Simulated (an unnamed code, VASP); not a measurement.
# As4Se3 (Pnma) in two plane-wave programs

One calculation is typed for both programs; each brings its own data sets. How far apart do they land? Of the first pair: The structure shown is the start of the unnamed-code relaxation below; VASP solves that cell, so the two are compared at the walk's first step.

Main program and level: unnamed code; plane waves, with VASP 6.6.1 beside it; PBE.

## 1. The starting structure

The structure is orthorhombic, space group Pnma (No. 62). The conventional cell has a = 9.796 Å, b = 8.356 Å, c = 10.687 Å, α = 90.00°, β = 90.00°, γ = 90.00°. As has 1 Se at 2.36 Å and 2 As at 2.48 Å nearest. Nearest to As lie 3 Se at 2.39 Å. As has 1 Se at 2.36 Å and 2 As at 2.48 to 2.49 Å nearest. Nearest to Se lie 2 As at 2.36 to 2.39 Å. Se has 2 As at 2.36 to 2.39 Å nearest. Farther neighbours and most contacts between anions are not listed.

## 2. The unnamed code: relaxation, PBE

The unnamed code runs on its default PAW (the set named soft_2) files.

The two programs are compared at the cell with which this relaxation starts, whose forces are those of its first step.

Contents of input.yaml:

```yaml
crystal:
  lattice:
    - [9.7960463, 0.0, 0.0]
    - [0.0, 8.3556914, 0.0]
    - [0.0, 0.0, 10.6872138]
  atoms:
    - { symbol: As, position: [0.01393665, 0.25, 0.08207787] }
    - { symbol: As, position: [0.51393665, 0.25, 0.41792213] }
    - { symbol: As, position: [0.98606335, 0.75, 0.91792213] }
    - { symbol: As, position: [0.48606335, 0.75, 0.58207787] }
    - { symbol: As, position: [0.1682406, 0.25, 0.56252451] }
    - { symbol: As, position: [0.6682406, 0.25, 0.93747549] }
    - { symbol: As, position: [0.8317594, 0.75, 0.43747549] }
    - { symbol: As, position: [0.3317594, 0.75, 0.06252451] }
    - { symbol: As, position: [0.35298116, 0.10081515, 0.28143463] }
    - { symbol: As, position: [0.85298116, 0.39918485, 0.21856537] }
    - { symbol: As, position: [0.64701884, 0.60081515, 0.71856537] }
    - { symbol: As, position: [0.14701884, 0.89918485, 0.78143463] }
    - { symbol: As, position: [0.64701884, 0.89918485, 0.71856537] }
    - { symbol: As, position: [0.14701884, 0.60081515, 0.78143463] }
    - { symbol: As, position: [0.35298116, 0.39918485, 0.28143463] }
    - { symbol: As, position: [0.85298116, 0.10081515, 0.21856537] }
    - { symbol: Se, position: [0.170466, 0.0350884, 0.4156499] }
    - { symbol: Se, position: [0.670466, 0.4649116, 0.0843501] }
    - { symbol: Se, position: [0.829534, 0.5350884, 0.5843501] }
    - { symbol: Se, position: [0.329534, 0.9649116, 0.9156499] }
    - { symbol: Se, position: [0.829534, 0.9649116, 0.5843501] }
    - { symbol: Se, position: [0.329534, 0.5350884, 0.9156499] }
    - { symbol: Se, position: [0.170466, 0.4649116, 0.4156499] }
    - { symbol: Se, position: [0.670466, 0.0350884, 0.0843501] }
    - { symbol: Se, position: [0.40506405, 0.25, 0.61454272] }
    - { symbol: Se, position: [0.90506405, 0.25, 0.88545728] }
    - { symbol: Se, position: [0.59493595, 0.75, 0.38545728] }
    - { symbol: Se, position: [0.09493595, 0.75, 0.11454272] }
basis:
  ecutwfc: 420
  xc_grid: 2
hamiltonian:
  xc: pbe
kpoints:
  mp_grid: { grid: [3, 4, 3] }
scf:
  occupations: { method: fermi_dirac, width: 0.01 }
  max_iter: 150
output:
  forces: true
  stress: true
relax:
  f_tol: 0.01
  max_steps: 60
  cell: {}
checkpoint:
  write: "../pbe.run"
  compress: false
  write_wavefunctions: false
  write_every: 100000
```

Started as:

```bash
$ dft run input.yaml --threads 4 --pin off --max-ram 5652MiB --backend cpu --events-out ev --progress --plain --runs-dir out
```

Numbers of over 12 decimals in the logs are rounded to 6 here.

Log:

```text
Engine: dft, x86_64-unknown-linux-gnu
Pseudopotentials: kind: paw
Pseudopotential: As, paw, valence charge 15, recommended cutoff 420 eV (normal), As.paw
Pseudopotential: Se, paw, valence charge 16, recommended cutoff 420 eV (normal), Se.paw
Functional definition: PBE
  parameter kappa = 0.804
  parameter beta = 0.066725
  exchange = pbe_x(kappa = kappa, mu = beta*pi^2/3)
  correlation = pbe_c(beta = beta)
Crystal: 28 atoms, lattice volume = 874.778 Å³
Basis set: ecut = 420 eV, 17073 PW (Γ), exchange–correlation on 144×120×144 points (8 copies of the dense FFT grid, shifted against one another)
Bands: 260, of which v1, the nominal top of the filled ones, is band 216 counted from 1 (215 counted from 0)
Symmetry: 8 space group operations
Space group: Pnma (ITA 62), of the structure as read, at distance tolerance 9.6e-5 Å
k-points: 12 of 36
Non-local potential: As, projectors of the file, l = 0: 2, l = 1: 2, l = 2: 3, l = 3: 1
Non-local potential: Se, projectors of the file, l = 0: 2, l = 1: 2, l = 2: 3, l = 3: 1
PAW form: soft (Blöchl's): semilocal exchange-correlation on the pseudo side does not see the compensation charge
PAW one-centre angular grid: As, 590 points (default); XC on 64 Gauss nodes
PAW one-centre angular grid: Se, 590 points (default); XC on 64 Gauss nodes
Initial density: superposition of atomic densities (neutral atoms: chi_scale 0, normalization atom), corrected by the library's trained network
Initial wavefunctions: pseudopotential atomic-orbital guess
Functional: x = pbe(κ = 0.804, μ = 0.219515), c = pbe(β = 0.066725)
SCF iter   1: F=—  HF=-143329.423611 eV  |F-HF|=—  |Δ(HF+E_count)|=         —  Δρ=3.33e-3  dr2=1.86e-1  ethr=1.77e-3  ⟨swp⟩=6.0  Hψ=11190  notcnv=0  defer=38
preconditioner: auto → Resta (q_TF=auto, 2.426 Å⁻¹)  ε∞=3.6  [insulator: Δε(μ)=1.591 eV  Ē_g=9.577 eV  σ=0.010 eV  W_gap=1.00  n_scr=216 (ndim 8)  ℏωp=15.5 eV  f_vac=0.188  D(μ)=0.00/eV (n_scr^D=0)  ε∞_Penn≈3.6]
SCF iter   2: F=—  HF=-143329.379045 eV  |F-HF|=—  |Δ(HF+E_count)|=   4.46e-2  Δρ=1.63e-3  dr2=3.76e-2  ethr=4.30e-5  ⟨swp⟩=2.0  Hψ=3947  notcnv=0  defer=472
SCF iter   3: F=—  HF=-143329.374521 eV  |F-HF|=—  |Δ(HF+E_count)|=   4.52e-3  Δρ=4.49e-4  dr2=2.93e-3  ethr=8.70e-6  ⟨swp⟩=2.5  Hψ=4585  notcnv=0  defer=472
SCF iter   4: F=—  HF=-143329.374467 eV  |F-HF|=—  |Δ(HF+E_count)|=   5.33e-5  Δρ=2.13e-4  dr2=5.47e-4  ethr=6.78e-7  ⟨swp⟩=2.0  Hψ=4576  notcnv=0  defer=472
SCF iter   5: F=—  HF=-143329.374760 eV  |F-HF|=—  |Δ(HF+E_count)|=   2.92e-4  Δρ=5.75e-5  dr2=4.04e-5  ethr=1.27e-7  ⟨swp⟩=2.0  Hψ=3416  notcnv=0  defer=472
SCF iter   6: F=—  HF=-143329.374881 eV  |F-HF|=—  |Δ(HF+E_count)|=   1.21e-4  Δρ=1.42e-5  dr2=2.83e-6  ethr=9.36e-9  ⟨swp⟩=2.0  Hψ=4278  notcnv=0  defer=472
SCF iter   7: F=—  HF=-143329.374883 eV  |F-HF|=—  |Δ(HF+E_count)|=   2.29e-6  Δρ=6.34e-6  dr2=5.67e-7  ethr=6.56e-10  ⟨swp⟩=2.0  Hψ=5240  notcnv=0  defer=472
SCF iter   8: F=-143329.374884 eV  HF=-143329.374884 eV  |F-HF|=1.43e-7  |Δ(HF+E_count)|=   6.29e-7  Δρ=2.20e-6  dr2=6.85e-8  ethr=2.31e-11  ⟨swp⟩=2.0  Hψ=11000  notcnv=0
SCF 1 converged in 8 iterations: F = -143329.374884 eV  dr2 = 6.85e-8
  greatest PAW one-centre occupation: 1.000 electrons in one spin orbital (limit 2), on the Se atom at site 23 (counted from 0), in its partial waves of l = 2
relax step   1: F+E_penalty+E_count = -143329.37488399 eV  Δ(F+E_penalty+E_count) = +0.000e0 eV  max|allowed force component| = 2.753e-1 eV/Å  Δτ_max = 0.0000 Å  P = +1.506 GPa  Ω = 874.778 Å³  (8 SCF iters, dr2 threshold 1.00e-7 eV, accepted)
[...]
relax step  12: F+E_penalty+E_count = -143329.57540643 eV  Δ(F+E_penalty+E_count) = -5.534e-5 eV  max|allowed force component| = 6.348e-3 eV/Å  Δτ_max = 0.0102 Å  P = +0.003 GPa  Ω = 988.001 Å³  energy of the carried Pulay correction = -8.399e-3 eV  (9 SCF iters, accepted)
[...]
relax step  13: F+E_penalty+E_count = -143329.58800685 eV  Δ(F+E_penalty+E_count) = -1.260e-2 eV  max|allowed force component| = 6.213e-3 eV/Å  Δτ_max = 0.0000 Å  P = +0.017 GPa  Ω = 988.001 Å³  stress off target by 3.15e-2 GPa  SCF on the basis re-selected at this cell (its energy is not comparable with the rows above)  (10 SCF iters)
basis re-selected at this cell: Δ(F+E_penalty+E_count) = -1.260e-2 eV, ΔP = +0.014 GPa vs the last step (what re-selecting the basis moved, of the pressure what is left beyond the Pulay correction that the steps carried, after the strain that the cell walked since its last selection, with what the two solves' SCF thresholds leave and, on support functions, any second-order correction that the steps lacked; it is no measure of the basis error at this ecutwfc). The dense FFT grid was sized anew with the basis: this SCF ran on 72×60×75 points, the steps before it on 72×60×72, so part of this shift can come from that change (see relax.cell in the input reference). [rest of the remark cut]
SCF converged after 10 iterations
Free energy (F): -143329.588007 eV
Harris-Foulkes:  -143329.588007 eV  (|F-HF|=8.73e-11)
Internal energy: -143329.588007 eV  (E = F + TS)
E sigma→0 (E₀):  -143329.588007 eV
Fermi energy:    4.532572 eV
--- Per-component energies (eV) ---
  E_band       = -10526.906543
  E_kinetic    = 3035.655085
  E_local      = -78263.930823  (includes V_loc(G=0)·N_el)
  E_nonlocal   = -17871.486516
  E_hartree    = 39323.469073
  E_xc         = -2501.150190
  E_vxc        = -2420.619396  (∫ρ·V_xc dr)
  E_paw        = -52293.470152  (= ΣΔE_a)
  E_vpaw       = 6346.544441  (= ΣTr[D̂ρ^β])
  E_aug_tail   = -0.007156  (compensation charges beyond the density's cutoff)
  E_ewald      = -34758.667328
  E_smearing   = -0.000000  (= −TS)
  E_closure    = -0.000000  (closes the sum)
  Σ components = -143329.588007   (vs F -143329.588007, Δ=0.00e0)
--- Forces (eV/Å), atoms counted from 1 ---
  atom   1  As     0.00223798     0.00000000     0.00301951
  atom   2  As     0.00223798     0.00000000    -0.00301951
  atom   3  As    -0.00223798     0.00000000    -0.00301951
  atom   4  As    -0.00223798     0.00000000     0.00301951
  atom   5  As    -0.00229922     0.00000000     0.00621316
  atom   6  As    -0.00229922     0.00000000    -0.00621316
  atom   7  As     0.00229922     0.00000000    -0.00621316
  atom   8  As     0.00229922     0.00000000     0.00621316
  atom   9  As    -0.00228674     0.00371587    -0.00058347
  atom  10  As    -0.00228674    -0.00371587     0.00058347
  atom  11  As     0.00228674     0.00371587     0.00058347
  atom  12  As     0.00228674    -0.00371587    -0.00058347
  atom  13  As     0.00228674    -0.00371587     0.00058347
  atom  14  As     0.00228674     0.00371587    -0.00058347
  atom  15  As    -0.00228674    -0.00371587    -0.00058347
  atom  16  As    -0.00228674     0.00371587     0.00058347
  atom  17  Se     0.00346318    -0.00055814    -0.00214056
  atom  18  Se     0.00346318     0.00055814     0.00214056
  atom  19  Se    -0.00346318    -0.00055814     0.00214056
  atom  20  Se    -0.00346318     0.00055814    -0.00214056
  atom  21  Se    -0.00346318     0.00055814     0.00214056
  atom  22  Se    -0.00346318    -0.00055814    -0.00214056
  atom  23  Se     0.00346318     0.00055814    -0.00214056
  atom  24  Se     0.00346318    -0.00055814     0.00214056
  atom  25  Se    -0.00206356     0.00000000     0.00332421
  atom  26  Se    -0.00206356     0.00000000    -0.00332421
  atom  27  Se     0.00206356     0.00000000    -0.00332421
  atom  28  Se     0.00206356     0.00000000     0.00332421
  max |Σ_I F_I| component: 1.73e-18 eV/Å
--- Stress (GPa, compression-positive) ---
        0.006064      -0.000000       0.000000
       -0.000000       0.013533      -0.000000
        0.000000      -0.000000       0.031523
  P = ⅓ Tr σ = 0.0170 GPa (0.170 kbar)
--- Relaxed structure (12 steps of the walk, 12 accepted, 1 SCFs on fresh bases) ---
  F+E_penalty+E_count = -143329.58800685 eV   max|allowed force component| = 6.213e-3 eV/Å   (the final SCF, on the basis selected at the relaxed cell)
  cell:  # Å, volume = 988.0010 Å³
    - [9.984555, 0.0, 0.0]
    - [0.0, 8.868004, 0.0]
    - [0.0, 0.0, 11.158423]
  atoms:
    - { symbol: As, position: [0.012557, 0.25, 0.092048] }
    - { symbol: As, position: [0.512557, 0.25, 0.407952] }
    - { symbol: As, position: [0.987443, 0.750000, 0.907952] }
    - { symbol: As, position: [0.487443, 0.750000, 0.592048] }
    - { symbol: As, position: [0.176462, 0.25, 0.556599] }
    - { symbol: As, position: [0.676462, 0.25, 0.943401] }
    - { symbol: As, position: [0.823538, 0.750000, 0.443401] }
    - { symbol: As, position: [0.323538, 0.750000, 0.056599] }
    - { symbol: As, position: [0.349162, 0.108030, 0.280292] }
    - { symbol: As, position: [0.849162, 0.391970, 0.219708] }
    - { symbol: As, position: [0.650838, 0.608030, 0.719708] }
    - { symbol: As, position: [0.150838, 0.891970, 0.780292] }
    - { symbol: As, position: [0.650838, 0.891970, 0.719708] }
    - { symbol: As, position: [0.150838, 0.608030, 0.780292] }
    - { symbol: As, position: [0.349162, 0.391970, 0.280292] }
    - { symbol: As, position: [0.849162, 0.108030, 0.219708] }
    - { symbol: Se, position: [0.173164, 0.045701, 0.414949] }
    - { symbol: Se, position: [0.673164, 0.454299, 0.085051] }
    - { symbol: Se, position: [0.826836, 0.545701, 0.585051] }
    - { symbol: Se, position: [0.326836, 0.954299, 0.914949] }
    - { symbol: Se, position: [0.826836, 0.954299, 0.585051] }
    - { symbol: Se, position: [0.326836, 0.545701, 0.914949] }
    - { symbol: Se, position: [0.173164, 0.454299, 0.414949] }
    - { symbol: Se, position: [0.673164, 0.045701, 0.085051] }
    - { symbol: Se, position: [0.412159, 0.25, 0.600551] }
    - { symbol: Se, position: [0.912159, 0.25, 0.899449] }
    - { symbol: Se, position: [0.587841, 0.750000, 0.399449] }
    - { symbol: Se, position: [0.087841, 0.750000, 0.100551] }
```

The job ended after 5.4 min (4 threads of AMD EPYC 9R45 (Zen 5), shared host; peak memory 4.7 GiB).

(Continued in part 2 of 3.)

[Lines on the potential files, build, host, timing and source positions are cut from VASP's logs without a mark.]

[Logs are printed without paths, hosts, clocks, repeated set-up lines and the standing remarks that a program may print on its own settings, such as how far it seeks lower states.]

[Hosts, paths, dates, database ids (printed as entryN), source tags and the programs' standing remarks are cut or masked in the printed files.]

[VASP runs that did not converge can be left out without a line of their own.]
